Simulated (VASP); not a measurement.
Set up this calculation in VASP 6.6.1, as the native input.

```yaml
Task: single point
Functional: r2SCAN
Potentials_or_basis: VASP PAW PBE potentials, release 64 (Ca_sv, Hg)
Cutoff: 520 eV
k_mesh: 5 × 5 × 5
Occupations: fermi-dirac, width 0.3 eV
Spin: no spin polarisation
Dipole_correction: no
Further_INCAR_settings: ALGO = Normal; EDIFF = 1e-06; NBANDS = 18
```

The system is CaHg.

```
CELL_PARAMETERS angstrom
3.75465 0.00000 0.00000
0.00000 3.75465 0.00000
0.00000 0.00000 3.75465
ATOMIC_POSITIONS crystal
Ca 0.00551 0.99788 0.99860
Hg 0.49375 0.50458 0.49927
```

These files were run (other wordings do the same):

POSCAR

```
CaHg
1.0
    3.7546500000      0.0000000000      0.0000000000
    0.0000000000      3.7546500000      0.0000000000
    0.0000000000      0.0000000000      3.7546500000
Ca Hg
1 1
Direct
    0.0055100000      0.9978800000      0.9986013826
    0.4937500000      0.5045800000      0.4992700000
```

INCAR.step1

```
PREC = Accurate
ENCUT = 520
ISMEAR = -1
SIGMA = 0.3
LREAL = False
LASPH = True
NELM = 100
NBANDS = 18
GGA = PE
ALGO = Normal
EDIFF = 1E-4
LWAVE = True
LCHARG = False
```

INCAR.step2

```
PREC = Accurate
ENCUT = 520
EDIFF = 1E-6
ISMEAR = -1
SIGMA = 0.3
LREAL = False
LASPH = True
NELM = 100
ALGO = Normal
ISIF = 2
LWAVE = False
LCHARG = False
METAGGA = R2SCAN
LMIXTAU = True
NBANDS = 18
ISTART = 1
```

KPOINTS

```
Automatic mesh
0
Gamma
  5 5 5
```

Potentials or basis: VASP PAW PBE potentials, release 64 (Ca_sv, Hg).

Command:

```bash
$ cat potpaw_PBE.64/Ca_sv/POTCAR potpaw_PBE.64/Hg/POTCAR > POTCAR
$ cp INCAR.step1 INCAR
$ mpirun -np 1 vasp_std > vasp.out
$ cp INCAR.step2 INCAR
$ mpirun -np 1 vasp_std > vasp.out
```

Results of the run:

The pressure is 0.3 GPa. The largest force is 0.107 eV/Å and the band gap on the k mesh is zero (band 11 reaches 5.35 eV, above the bottom of band 12 at 2.83 eV).

Caveat: the PAW data sets were made with another functional, which shifts forces and pressure a little; spin-orbit coupling is left out, which moves the levels of the heavy elements.

Wall time 78 s on 1 thread of Intel(R) Xeon(R) 6975P-C (Granite Rapids), on a shared host, peak memory 0.2 GiB.
